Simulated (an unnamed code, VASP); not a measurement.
**FeSb in two plane-wave programs**

Wanted: the spread between two codes on one cell, functional and k mesh. The cell is taken from a series of VASP runs on this material, whose earlier steps may have relaxed, scaled or displaced it; both programs get it as it stands.

Method: plane waves, with VASP 6.6.1 beside it; band structure at PBEsol, DFT+U, single point at PBEsol, DFT+U and electric field gradients at PBEsol, DFT+U, in the unnamed code.

### 1. Set-up

It takes space group P6_3/mmc (No. 194, hexagonal). The conventional cell has a = 4.236 Å, b = 4.236 Å, c = 5.403 Å, α = 90.00°, β = 90.00°, γ = 120.00°. Fe has 2 Fe at 2.70 Å and 6 Sb at 2.79 Å nearest. Sb has 6 Fe at 2.79 Å nearest. Farther neighbours are not listed.

### 2. VASP: band structure, PBEsol, DFT+U

With cell and atoms fixed, the geometry can't cause a difference; cores, projectors, grids and the points listed under the comparison can.

Lines of VASP's logs that name or quote its potential files are left out.

INCAR

```
SYSTEM = FeSb
PREC = Accurate
ENCUT = 400
EDIFF = 1E-06
NELM = 100
ISMEAR = 0
SIGMA = 0.05
LREAL = .FALSE.
ALGO = Normal
GGA = PS
NBANDS = 29
ISPIN = 2
MAGMOM = 3.347 3.347 -0.129 -0.129
LDAU = .TRUE.
LDAUTYPE = 2
LDAUL = 2 -1
LDAUU = 5 0
LDAUJ = 0 0
LDAUPRINT = 1
LASPH = .TRUE.
LMAXMIX = 4
LORBIT = 11
LWAVE = .FALSE.
LCHARG = .FALSE.
KPAR = 4
```

POSCAR

```
FeSb
1.0
    4.2356207301      0.0000000000      0.0000000000
   -2.1178103651      3.6681551531      0.0000000000
    0.0000000000      0.0000000000      5.4033270623
Fe Sb
2 2
Direct
    0.0000000000      0.0000000000      0.0000000000
    0.0000000000      0.0000000000      0.5000000000
    0.3333333333      0.6666666667      0.2500000000
    0.6666666667      0.3333333333      0.7500000000
```

KPOINTS

```
Automatic mesh
0
Gamma
7 7 5
0 0 0
```

KPOINTS_OPT

```
Line mode
16
Line-mode
Reciprocal
  0.00000000   0.00000000   0.00000000 GAMMA
  0.50000000   0.00000000   0.00000000 M

  0.50000000   0.00000000   0.00000000 M
  0.33333333   0.33333333   0.00000000 K

  0.33333333   0.33333333   0.00000000 K
  0.00000000   0.00000000   0.00000000 GAMMA

  0.00000000   0.00000000   0.00000000 GAMMA
  0.00000000   0.00000000   0.50000000 A

  0.00000000   0.00000000   0.50000000 A
  0.50000000   0.00000000   0.50000000 L

  0.50000000   0.00000000   0.50000000 L
  0.33333333   0.33333333   0.50000000 H

  0.33333333   0.33333333   0.50000000 H
  0.00000000   0.00000000   0.50000000 A

  0.50000000   0.00000000   0.50000000 L
  0.50000000   0.00000000   0.00000000 M

  0.33333333   0.33333333   0.00000000 K
  0.33333333   0.33333333   0.50000000 H
```

PAW data sets: Fe and Sb (PBE family, release 64).

Started as:

```console
> mpirun -np 4 vasp_std
```

Numbers of over 12 decimals in the logs are rounded to 6 here.

Log:

```text
[banner, memory and clock lines left out]
running    4 mpi-ranks, on    1 nodes
 distrk:  each k-point on    1 cores,    4 groups
 distr:  one band on    1 cores,    1 groups

 POSCAR found type information on POSCAR FeSb
 POSCAR found :  2 types and       4 ions
|                                                                             |
|               ----> ADVICE to this user running VASP <----                  |
|                                                                             |
|     You enforced a specific xc type in the INCAR file but a different       |
|     [... a line on the potential file left out ...]
|     I HOPE YOU KNOW WHAT YOU ARE DOING!                                     |
|                                                                             |

 LDA part: xc-table for (Slater+PW92), standard interpolation
 POSCAR, INCAR and KPOINTS ok, starting setup
 FFT: planning ... GRIDC
 FFT: planning ... GRID_SOFT
 FFT: planning ... GRID
 WAVECAR not read
 entering main loop
       N       E                     dE             d eps       ncg     rms          rms(c)
DAV:   1     0.139938661101E+03    0.13994E+03   -0.82840E+03  2784   0.676E+02
DAV:   2    -0.121121613628E+02   -0.15205E+03   -0.13987E+03  2864   0.181E+02
DAV:   3    -0.211997182455E+02   -0.90876E+01   -0.87723E+01  3408   0.561E+01
DAV:   4    -0.213762499845E+02   -0.17653E+00   -0.17619E+00  3283   0.758E+00
DAV:   5    -0.213811736165E+02   -0.49236E-02   -0.49234E-02  3422   0.135E+00    0.194E+01
DAV:   6    -0.215341964490E+02   -0.15302E+00   -0.25612E+01  3306   0.864E+01    0.289E+01
DAV:   7    -0.191472536225E+02    0.23869E+01   -0.93252E+00  3362   0.463E+01    0.714E+00
DAV:   8    -0.194733154059E+02   -0.32606E+00   -0.98320E-01  3924   0.595E+00    0.363E+00
DAV:   9    -0.197401250293E+02   -0.26681E+00   -0.67047E-01  4078   0.497E+00    0.222E+00
DAV:  10    -0.198732458468E+02   -0.13312E+00   -0.10366E-01  3490   0.304E+00    0.128E+00
DAV:  11    -0.199565449796E+02   -0.83299E-01   -0.12676E-01  3553   0.362E+00    0.634E-01
DAV:  12    -0.199696289220E+02   -0.13084E-01   -0.16373E-02  3660   0.116E+00    0.434E-01
DAV:  13    -0.199737142693E+02   -0.40853E-02   -0.41858E-03  3551   0.768E-01    0.155E-01
DAV:  14    -0.199741641040E+02   -0.44983E-03   -0.84789E-04  3953   0.240E-01    0.627E-02
DAV:  15    -0.199742446709E+02   -0.80567E-04   -0.10594E-04  4021   0.935E-02    0.337E-02
DAV:  16    -0.199742602385E+02   -0.15568E-04   -0.26955E-05  4108   0.599E-02    0.141E-02
DAV:  17    -0.199742677949E+02   -0.75564E-05   -0.95141E-06  3664   0.250E-02    0.726E-03
DAV:  18    -0.199742678812E+02   -0.86361E-07   -0.15420E-06  2134   0.133E-02
   1 F= -.19974268E+02 E0= -.19973424E+02  d E =-.168792E-02  mag=     6.3186
 Start KPOINTS_OPT (optional k-point list driver)
k-point batch [1-24\144]
       N       E                     dE             ncg
DAV:   1     0.534482108270E+04   -0.50847E+04     2800
DAV:   2     0.170722278035E+04   -0.36376E+04     2882
DAV:   3     0.147768332322E+04   -0.22954E+03     3433
DAV:   4     0.147361514204E+04   -0.40682E+01     3233
DAV:   5     0.147350693236E+04   -0.10821E+00     3431
DAV:   6     0.147350370830E+04   -0.32241E-02     3316
DAV:   7     0.147350355069E+04   -0.15761E-03     3521
DAV:   8     0.147350354541E+04   -0.52791E-05     2569
DAV:   9     0.147350354511E+04   -0.29970E-06     2003
[...]
k-point batch [121-144\144]
       N       E                     dE             ncg
DAV:   1     0.522021243863E+04   -0.11894E+05     2784
DAV:   2     0.164989915050E+04   -0.35703E+04     2910
DAV:   3     0.142614141126E+04   -0.22376E+03     3364
DAV:   4     0.142210042296E+04   -0.40410E+01     3305
DAV:   5     0.142199030873E+04   -0.11011E+00     3588
DAV:   6     0.142198754927E+04   -0.27595E-02     3376
DAV:   7     0.142198741374E+04   -0.13553E-03     3690
DAV:   8     0.142198740990E+04   -0.38425E-05     2582
DAV:   9     0.142198740967E+04   -0.22430E-06     2186
```

OUTCAR, selected parts (step 2):

```text
ion  position               nearest neighbor table
   1  0.000  0.000  0.000-   2 2.70   2 2.70   4 2.79   3 2.79   4 2.79   3 2.79   4 2.79   3 2.79

  LATTYP: Found a hexagonal cell.
 ALAT       =     4.2356207301
 C/A-ratio  =     1.2756871794

 Subroutine GETGRP returns: Found 24 space group operations
 (whereof 12 operations were pure point group operations)

The static configuration has the point symmetry D_3d.
 The point group associated with its full space group is D_6h.

 Found     24 irreducible k-points:

   k-points           NKPTS =     24   k-points in BZ     NKDIM =     24   number of bands    NBANDS=     29

   dimension x,y,z NGX =    28 NGY =   28 NGZ =   36
   dimension x,y,z NGXF=    56 NGYF=   56 NGZF=   72

   ENCUT  =  400.0 eV  29.40 Ry    5.42 a.u.   6.91  6.91  8.81*2*pi/ulx,y,z

   NELECT =      26.0000    total number of electrons

 k-points in reciprocal lattice and weights: Automatic mesh
   0.00000000  0.00000000  0.00000000       0.004
   0.14285714  0.00000000  0.00000000       0.024
   0.28571429  0.00000000  0.00000000       0.024
   0.42857143  0.00000000  0.00000000       0.024
   0.14285714  0.14285714  0.00000000       0.024
   0.28571429  0.14285714  0.00000000       0.049
   0.42857143  0.14285714  0.00000000       0.024
   0.28571429  0.28571429  0.00000000       0.024
   0.00000000  0.00000000  0.20000000       0.008
[...]
0.42857143  0.14285714  0.40000000       0.049
   0.28571429  0.28571429  0.40000000       0.049

atom =   1  type =  1  l = 2

 onsite density matrix

spin component  1

  0.9489  0.0000  0.0000  0.0023  0.0000
  0.0000  0.9475  0.0000 -0.0000  0.0023
  0.0000  0.0000  0.9337  0.0000  0.0000
  0.0023 -0.0000  0.0000  0.9475 -0.0000
  0.0000  0.0023  0.0000 -0.0000  0.9489

spin component  2

  0.1516 -0.0000  0.0000 -0.1029 -0.0000
 -0.0000  0.1151 -0.0000 -0.0000 -0.1029
  0.0000 -0.0000  0.9002 -0.0000  0.0000
 -0.1029 -0.0000 -0.0000  0.1151  0.0000
 -0.0000 -0.1029  0.0000  0.0000  0.1516

 occupancies and eigenvectors

  o =  0.0288  v =  0.0000  0.0000  0.0000  0.0000  0.0000 -0.5743 -0.3434  0.0000 -0.6851 -0.2878      0.0000  0.0000  0.0000  0.0000  0.0000  0.0000  0.0000  0.0000  0.0000  0.0000
  o =  0.0288  v =  0.0000  0.0000  0.0000  0.0000  0.0000 -0.2878  0.6851 -0.0000 -0.3434  0.5743      0.0000  0.0000  0.0000  0.0000  0.0000  0.0000  0.0000  0.0000  0.0000  0.0000
  o =  0.2379  v =  0.0000  0.0000  0.0000  0.0000  0.0000 -0.6852  0.2877  0.0000  0.5744 -0.3432      0.0000  0.0000  0.0000  0.0000  0.0000  0.0000  0.0000  0.0000  0.0000  0.0000
  o =  0.2379  v =  0.0000  0.0000  0.0000  0.0000  0.0000 -0.3432 -0.5744 -0.0000  0.2877  0.6852      0.0000  0.0000  0.0000  0.0000  0.0000  0.0000  0.0000  0.0000  0.0000  0.0000
  o =  0.9002  v =  0.0000  0.0000  0.0000  0.0000  0.0000  0.0000 -0.0000  1.0000 -0.0000  0.0000      0.0000  0.0000  0.0000  0.0000  0.0000  0.0000  0.0000  0.0000  0.0000  0.0000
  o =  0.9337  v =  0.0000 -0.0000 -1.0000 -0.0000  0.0000  0.0000  0.0000  0.0000  0.0000  0.0000      0.0000  0.0000  0.0000  0.0000  0.0000  0.0000  0.0000  0.0000  0.0000  0.0000
  o =  0.9458  v =  0.5292 -0.3609  0.0000 -0.7208  0.2650  0.0000  0.0000  0.0000  0.0000  0.0000      0.0000  0.0000  0.0000  0.0000  0.0000  0.0000  0.0000  0.0000  0.0000  0.0000
  o =  0.9458  v = -0.2650 -0.7208  0.0000  0.3609  0.5292  0.0000  0.0000  0.0000  0.0000  0.0000      0.0000  0.0000  0.0000  0.0000  0.0000  0.0000  0.0000  0.0000  0.0000  0.0000
  o =  0.9506  v =  0.7208  0.2650  0.0000  0.5292  0.3609  0.0000  0.0000  0.0000  0.0000  0.0000      0.0000  0.0000  0.0000  0.0000  0.0000  0.0000  0.0000  0.0000  0.0000  0.0000
  o =  0.9506  v =  0.3609 -0.5292 -0.0000  0.2650 -0.7208  0.0000  0.0000  0.0000  0.0000  0.0000      0.0000  0.0000  0.0000  0.0000  0.0000  0.0000  0.0000  0.0000  0.0000  0.0000

atom =   2  type =  1  l = 2

 onsite density matrix

spin component  1

  0.9489 -0.0000  0.0000 -0.0023  0.0000
 -0.0000  0.9475 -0.0000 -0.0000 -0.0023
  0.0000 -0.0000  0.9337 -0.0000  0.0000
 -0.0023 -0.0000 -0.0000  0.9475  0.0000
  0.0000 -0.0023  0.0000  0.0000  0.9489

spin component  2

  0.1516  0.0000  0.0000  0.1029 -0.0000
  0.0000  0.1151  0.0000 -0.0000  0.1029
  0.0000  0.0000  0.9002  0.0000  0.0000
  0.1029 -0.0000  0.0000  0.1151 -0.0000
 -0.0000  0.1029  0.0000 -0.0000  0.1516

 occupancies and eigenvectors

  o =  0.0288  v =  0.0000  0.0000  0.0000  0.0000  0.0000 -0.5744  0.3431  0.0000  0.6853 -0.2876      0.0000  0.0000  0.0000  0.0000  0.0000  0.0000  0.0000  0.0000  0.0000  0.0000
  o =  0.0288  v =  0.0000  0.0000  0.0000  0.0000  0.0000 -0.2876 -0.6853 -0.0000  0.3431  0.5744      0.0000  0.0000  0.0000  0.0000  0.0000  0.0000  0.0000  0.0000  0.0000  0.0000
  o =  0.2379  v =  0.0000  0.0000  0.0000  0.0000  0.0000 -0.6853 -0.2876  0.0000 -0.5744 -0.3431      0.0000  0.0000  0.0000  0.0000  0.0000  0.0000  0.0000  0.0000  0.0000  0.0000
  o =  0.2379  v =  0.0000  0.0000  0.0000  0.0000  0.0000 -0.3431  0.5744 -0.0000 -0.2876  0.6853      0.0000  0.0000  0.0000  0.0000  0.0000  0.0000  0.0000  0.0000  0.0000  0.0000
  o =  0.9002  v =  0.0000  0.0000  0.0000  0.0000  0.0000  0.0000  0.0000  1.0000  0.0000  0.0000      0.0000  0.0000  0.0000  0.0000  0.0000  0.0000  0.0000  0.0000  0.0000  0.0000
  o =  0.9337  v =  0.0000  0.0000 -1.0000  0.0000  0.0000  0.0000  0.0000  0.0000  0.0000  0.0000      0.0000  0.0000  0.0000  0.0000  0.0000  0.0000  0.0000  0.0000  0.0000  0.0000
  o =  0.9458  v =  0.5292  0.3609  0.0000  0.7207  0.2650  0.0000  0.0000  0.0000  0.0000  0.0000      0.0000  0.0000  0.0000  0.0000  0.0000  0.0000  0.0000  0.0000  0.0000  0.0000
  o =  0.9458  v = -0.2650  0.7207  0.0000 -0.3609  0.5292  0.0000  0.0000  0.0000  0.0000  0.0000      0.0000  0.0000  0.0000  0.0000  0.0000  0.0000  0.0000  0.0000  0.0000  0.0000
  o =  0.9506  v = -0.7207  0.2650 -0.0000  0.5292 -0.3609  0.0000  0.0000  0.0000  0.0000  0.0000      0.0000  0.0000  0.0000  0.0000  0.0000  0.0000  0.0000  0.0000  0.0000  0.0000
  o =  0.9506  v = -0.3609 -0.5292  0.0000  0.2650  0.7207  0.0000  0.0000  0.0000  0.0000  0.0000      0.0000  0.0000  0.0000  0.0000  0.0000  0.0000  0.0000  0.0000  0.0000  0.0000

 average (electrostatic) potential at core
       1 -43.1190       2 -43.1190       3 -85.3529       4 -85.3529

 E-fermi :   6.8043

 spin component 1
 k-point     1 :       0.0000    0.0000    0.0000
  band No.  band energies     occupation
    ...
      9       0.9331      1.00000
     10       1.3455      1.00000
     11       1.7763      1.00000
     12       1.7763      1.00000
     13       4.5136      1.00000
     14       6.8656      0.04154
     15       6.8656      0.04154
     16       7.5226      0.00000
     17       7.5226      0.00000
     18       9.2091      0.00000
    ...

 k-point     2 :       0.1429    0.0000    0.0000
  band No.  band energies     occupation
    ...
     11       1.7657      1.00000
     12       1.7762      1.00000
     13       4.4828      1.00000
     14       5.0319      1.00000
     15       5.8612      1.00000
     16       6.9766      0.00000
     17       8.4069      0.00000
     18       9.4359      0.00000
     19      10.4312      0.00000
     20      11.0839      0.00000
    ...

 k-point     3 :       0.2857    0.0000    0.0000
  band No.  band energies     occupation
    ...
     12       1.8301      1.00000
     13       3.2153      1.00000
     14       4.3869      1.00000
     15       4.8093      1.00000
     16       5.7587      1.00000
     17       8.0266      0.00000
     18       8.9908      0.00000
     19       9.9155      0.00000
     20      11.5095      0.00000
     21      11.5658      0.00000
    ...

 k-point     4 :       0.4286    0.0000    0.0000
  band No.  band energies     occupation
    ...
     13       3.2384      1.00000
     14       4.1823      1.00000
     15       4.1863      1.00000
     16       4.4694      1.00000
     17       6.7481      0.94406
     18       9.1259      0.00000
     19       9.2952      0.00000
     20      11.2409      0.00000
     21      11.3147      0.00000
     22      11.5442      0.00000
    ...

 k-point     5 :       0.1429    0.1429    0.0000
  band No.  band energies     occupation
    ...
     11       1.7490      1.00000
     12       1.7853      1.00000
     13       3.7472      1.00000
     14       4.3904      1.00000
     15       4.4321      1.00000
     16       7.4824      0.00000
     17       7.5698      0.00000
     18       8.5394      0.00000
     19      10.8370      0.00000
     20      10.9692      0.00000
    ...

 k-point     6 :       0.2857    0.1429    0.0000
  band No.  band energies     occupation
    ...
     12       2.3616      1.00000
     13       2.6329      1.00000
     14       3.8500      1.00000
     15       4.3796      1.00000
     16       6.0084      1.00000
     17       7.1629      0.00000
     18       7.7896      0.00000
     19       9.8622      0.00000
     20      10.3301      0.00000
     21      12.6307      0.00000
    ...

  Total        0.0088361      0.0088361      0.0070644     -0.0000000      0.0000000      0.0000000
  in kB        0.1686341      0.1686341      0.1348223     -0.0000000      0.0000000      0.0000000
  external PRESSURE =       0.1573635 kB  Pullay stress =       0.0000000 kB

  energy-cutoff  :      400.00
  volume of cell :       83.95
      direct lattice vectors                 reciprocal lattice vectors
     4.235620730  0.000000000  0.000000000     0.236092904  0.136308302  0.000000000
    -2.117810365  3.668155153  0.000000000     0.000000000  0.272616604  0.000000000
     0.000000000  0.000000000  5.403327062     0.000000000  0.000000000  0.185071159

 POSITION                                       TOTAL-FORCE (eV/Angst)
 -----------------------------------------------------------------------------------
      0.00000      0.00000      0.00000        -0.000000      0.000000     -0.000000
      0.00000      0.00000      2.70166        -0.000000      0.000000     -0.000000
     -0.00000      2.44544      1.35083        -0.000000      0.000000      0.000000
      2.11781      1.22272      4.05250         0.000000     -0.000000     -0.000000
 -----------------------------------------------------------------------------------
    total drift:                               -0.000000      0.000000      0.000000

  FREE ENERGIE OF THE ION-ELECTRON SYSTEM (eV)
  ---------------------------------------------------
  free  energy   TOTEN  =       -19.9742678812 eV

  energy  without entropy=      -19.9725799605  energy(sigma->0) =      -19.97342392

 total charge
# of ion       s       p       d       tot
------------------------------------------
    1        0.383   0.390   6.139   6.912
    2        0.383   0.390   6.139   6.912
    3        1.158   1.271   0.036   2.466
    4        1.158   1.271   0.036   2.466
--------------------------------------------------
tot          3.082   3.322  12.351  18.755

 magnetization (x)
# of ion       s       p       d       tot
------------------------------------------
    1        0.034   0.024   3.289   3.347
    2        0.034   0.024   3.289   3.347
    3        0.021  -0.151   0.001  -0.129
    4        0.021  -0.151   0.001  -0.129
--------------------------------------------------
tot          0.109  -0.253   6.579   6.436

[... 6 further parts left out ...]
```

Spin-orbit coupling is off here; with elements this heavy it splits and shifts levels by tenths of an eV or more.

(Part 1 of 3 ends here.)

[Lines on the potential files, build, host, timing and source positions are cut from VASP's logs without a mark.]

[Logs are printed without paths, hosts, clocks, repeated set-up lines and the standing remarks that a program may print on its own settings, such as how far it seeks lower states.]

[Hosts, paths, dates, database ids (printed as entryN), source tags and the programs' standing remarks are cut or masked in the printed files.]
